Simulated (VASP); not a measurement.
# EuAl2Ge2 (P-3m1) in VASP: single point with PBEsol

Aim: the single point of EuAl2Ge2 with PBEsol.

Everything below comes from runs of VASP 6.6.1. Logs are shortened: lines on timing, memory, paths and dates and some standing lists are left out, and cuts for length are marked.

### 1 The cell of the first run

The structure is trigonal, space group P-3m1 (No. 164). The conventional cell has a = 4.214 Å, b = 4.214 Å, c = 7.320 Å, α = 90.00°, β = 90.00°, γ = 120.00°. Eu (site symmetry -3m) has 6 Ge at 3.13 Å and 6 Al at 3.60 Å and 6 Eu at 4.21 Å within 4.3 Å. Within 3.3 Å of Al (site symmetry 3m) lie 4 Ge at 2.53 to 2.71 Å and 3 Al at 3.17 Å. Within 3.3 Å of Ge (site symmetry 3m) lie 4 Al at 2.53 to 2.71 Å and 3 Eu at 3.13 Å.

### 2 Single point, PBEsol, collinear spin, ferromagnetic start

File INCAR:

```
  ALGO = Normal
  EDIFF = 1E-6
  ENCUT = 520
  GGA = PS
  ISIF = 2
  ISMEAR = -1
  ISPIN = 2
  LASPH = T
  LCHARG = F
  LMAXMIX = 6
  LORBIT = 11
  LREAL = F
  LWAVE = F
  MAGMOM = 7 0 0 0 0
  NBANDS = 38
  NELM = 150
  PREC = Accurate
  SIGMA = 0.05
```

File KPOINTS:

```
k-points
0
Gamma
  8 8 4
```

File POSCAR:

```
EuAl2Ge2
1.0
    4.2140000000      0.0000000000      0.0000000000
   -2.1070000000      3.6494310515      0.0000000000
    0.0000000000      0.0000000000      7.3200000000
Eu Al Ge
1 2 2
Direct
    0.0000000000      0.0000000000      0.0000000000
    0.3333333333      0.6666666667      0.6383000000
    0.6666666667      0.3333333333      0.3617000000
    0.3333333333      0.6666666667      0.2684000000
    0.6666666667      0.3333333333      0.7316000000
```

Potentials or basis: VASP PAW PBE potentials, release 64 (Eu, Al, Ge_d).

Launch:

```bash
$ cat potpaw_PBE.64/Eu/POTCAR potpaw_PBE.64/Al/POTCAR potpaw_PBE.64/Ge_d/POTCAR > POTCAR
$ mpirun -np 1 vasp_std > vasp.out
```

OUTCAR:

```text
EDIFF = 1E-6
   ENCUT = 520
   GGA = PS
   ISIF = 2
   ISMEAR = -1
   ISPIN = 2
   LASPH = T
   LORBIT = 11
   LREAL = F
   NELM = 150
   PREC = Accurate

 ion  position               nearest neighbor table
   1  0.000  0.000  0.000-   4 3.13   5 3.13   4 3.13   5 3.13   5 3.13   4 3.13
   2  0.333  0.667  0.638-   5 2.53   5 2.53   5 2.53   4 2.71   3 3.17   3 3.17   3 3.17
   3  0.667  0.333  0.362-   4 2.53   4 2.53   4 2.53   5 2.71   2 3.17   2 3.17   2 3.17
   4  0.333  0.667  0.268-   3 2.53   3 2.53   3 2.53   2 2.71   1 3.13   1 3.13   1 3.13
   5  0.667  0.333  0.732-   2 2.53   2 2.53   2 2.53   3 2.71   1 3.13   1 3.13   1 3.13

  LATTYP: Found a hexagonal cell.
 ALAT       =     4.2140000000
 C/A-ratio  =     1.7370669198

  Lattice vectors:

 A1 = (   4.2140000000,   0.0000000000,   0.0000000000)
 A2 = (  -2.1070000000,   3.6494310515,   0.0000000000)
 A3 = (   0.0000000000,   0.0000000000,   7.3200000000)

Analysis of symmetry for initial positions (statically):
=====================================================================
 Subroutine PRICEL returns:
 Original cell was already a primitive cell.

 Routine SETGRP: Setting up the symmetry group for a
 hexagonal supercell.

 Subroutine GETGRP returns: Found 12 space group operations
 (whereof 12 operations were pure point group operations)
 out of a pool of 24 trial point group operations.

The static configuration has the point symmetry D_3d.

Analysis of symmetry for dynamics (positions and initial velocities):
=====================================================================
 Subroutine PRICEL returns:
 Original cell was already a primitive cell.

 Routine SETGRP: Setting up the symmetry group for a
 hexagonal supercell.

 Subroutine GETGRP returns: Found 12 space group operations
 (whereof 12 operations were pure point group operations)
 out of a pool of 24 trial point group operations.

The dynamic configuration has the point symmetry D_3d.

Analysis of structural, dynamic, and magnetic symmetry:
=====================================================================
 Subroutine PRICEL returns:
 Original cell was already a primitive cell.

 Routine SETGRP: Setting up the symmetry group for a
 hexagonal supercell.

 Subroutine GETGRP returns: Found 12 space group operations
 (whereof 12 operations were pure point group operations)
 out of a pool of 24 trial point group operations.

The overall configuration has the point symmetry D_3d.

 Subroutine INISYM returns: Found 12 space group operations
 (whereof 12 operations are pure point group operations),
 and found     1 'primitive' translations
[... 137 lines left out ...]
   NGX = 15   NGY = 15   NGZ = 27

 number of electron      50.9999992 magnetization       6.8694638

 Free energy of the ion-electron system (eV)
  ---------------------------------------------------
  ext. energy  EPLUGINS =         0.00000000
  ---------------------------------------------------
  free energy    TOTEN  =       -32.00785428 eV

  energy without entropy =      -31.98537235  energy(sigma->0) =      -31.99661332

 E-fermi :   4.9841     XC(G=0): -10.0964

 val. band max:        4.9788890505   @ k =   0.0000   0.0000   0.0000
 cond. band min:       4.9899793938   @ k =   0.3750   0.0000   0.2500
 fundamental gap:      0.0110903433
 Fermi energy:         4.9841394699

 spin component 1

 k-point     1 :       0.0000    0.0000    0.0000
  band No.  band energies     occupation
      1     -36.3220      1.00000
      2     -18.9968      1.00000
      3     -18.9968      1.00000
      4     -18.9964      1.00000
      5     -18.9964      1.00000
      6     -18.9868      1.00000
[... 949 lines left out ...]
     36       9.3000      0.00000
     37       9.4782      0.00000

 [... further k-points ...]

 spin component 2

 k-point     1 :       0.0000    0.0000    0.0000
  band No.  band energies     occupation
      1     -33.2915      1.00000
      2     -19.0029      1.00000
      3     -19.0029      1.00000
      4     -19.0023      1.00000
      5     -19.0023      1.00000
      6     -18.9936      1.00000
[... 949 lines left out ...]
     36       9.9846      0.00000
     37      10.4934      0.00000

 [... further k-points ...]

 [bands above 37 left out]

------------------------ aborting loop because EDIFF is reached ----------------------------------------

  FORCE on cell =-STRESS in cart. coord.  units (eV):
  Direction    XX          YY          ZZ          XY          YZ          ZX
  --------------------------------------------------------------------------------------
  -------------------------------------------------------------------------------------
  Total       -0.9062020     -0.9062020     -3.6517114     -0.0000000      0.0000000      0.0000000
  in kB      -12.8974789    -12.8974789    -51.9728168     -0.0000000      0.0000000      0.0000000
  external PRESSURE =     -25.9225916 kB  Pullay stress =       0.0000000 kB

 VOLUME and BASIS-vectors are now :
 -----------------------------------------------------------------------------
  energy-cutoff  :      520.00
  volume of cell :      112.57
      direct lattice vectors                 reciprocal lattice vectors
     4.214000000  0.000000000  0.000000000     0.237304224  0.137007658  0.000000000
    -2.107000000  3.649431052  0.000000000     0.000000000  0.274015315  0.000000000
     0.000000000  0.000000000  7.320000000     0.000000000  0.000000000  0.136612022

 POSITION                                       TOTAL-FORCE (eV/Angst)
 -----------------------------------------------------------------------------------
      0.00000      0.00000      0.00000         0.000000      0.000000      0.000000
     -0.00000      2.43295      4.67236         0.000000     -0.000000     -0.295931
      2.10700      1.21648      2.64764         0.000000      0.000000      0.295931
     -0.00000      2.43295      1.96469        -0.000000      0.000000     -0.126093
      2.10700      1.21648      5.35531         0.000000      0.000000      0.126093
 -----------------------------------------------------------------------------------
    total drift:                               -0.000000      0.000000      0.000000

  FREE ENERGIE OF THE ION-ELECTRON SYSTEM (eV)
  ---------------------------------------------------
  free  energy   TOTEN  =       -32.0078542846 eV

  energy  without entropy=      -31.9853723467  energy(sigma->0) =      -31.99661332

 total charge

# of ion       s       p       d       f       tot
--------------------------------------------------
    1        2.032   5.708   0.369   6.592  14.701
    2        0.404   0.345   0.000   0.000   0.748
    3        0.404   0.345   0.000   0.000   0.748
    4        1.127   1.360   9.989   0.000  12.477
    5        1.127   1.360   9.989   0.000  12.477
--------------------------------------------------
tot          5.094   9.118  20.347   6.592  41.151

 magnetization (x)

# of ion       s       p       d       f       tot
--------------------------------------------------
    1       -0.009  -0.098   0.087   6.562   6.542
    2       -0.001  -0.003   0.000   0.000  -0.005
    3       -0.001  -0.003   0.000   0.000  -0.005
    4       -0.006  -0.028   0.004   0.000  -0.031
    5       -0.006  -0.028   0.004   0.000  -0.031
--------------------------------------------------
tot         -0.024  -0.161   0.095   6.562   6.471
```

stdout:

```text
POSCAR found type information on POSCAR EuAlGe
 POSCAR found :  3 types and       5 ions
 scaLAPACK will be used
 -----------------------------------------------------------------------------
|                                                                             |
|                                                                             |
|     You enforced a specific xc type in the INCAR file but a different       |
|     I HOPE YOU KNOW WHAT YOU ARE DOING!                                     |
|                                                                             |
 -----------------------------------------------------------------------------

 LDA part: xc-table for (Slater+PW92), standard interpolation
 POSCAR, INCAR and KPOINTS ok, starting setup
 FFT: planning ... GRIDC
 FFT: planning ... GRID_SOFT
 FFT: planning ... GRID
 WAVECAR not read
 entering main loop
```

Run time: 5.8 min. Hardware: 1 thread of Intel Xeon Platinum 8259CL at 2.50GHz (Skylake/Cascade Lake), shared host; peak memory 0.44 GiB.

What came out:

```yaml
Free_energy: -32.0079 eV
Pressure: -2.6 GPa
Largest_force: 0.296 eV/Å
Net_moment: 6.87 μB per cell
Site_moments: Eu +6.54; Al -0.01; Ge -0.03 μB
Valence_electrons_inside_the_program's_atomic_spheres: Eu 14.70; Al 0.75; Ge 12.48
```

Forces in eV/Å, atoms in the order of the input:
```
Eu   0.000  0.000  0.000
Al   0.000  0.000 -0.296
Al   0.000  0.000  0.296
Ge   0.000  0.000 -0.126
Ge   0.000  0.000  0.126
```

Caveat: the PAW data sets were made with another functional, which shifts forces and pressure a little; spin-orbit coupling is left out, which moves the levels of the heavy elements; semilocal functionals describe open f shells poorly, which spoils levels, moments and volumes. The state reached can hang on the start; a lower one may exist.
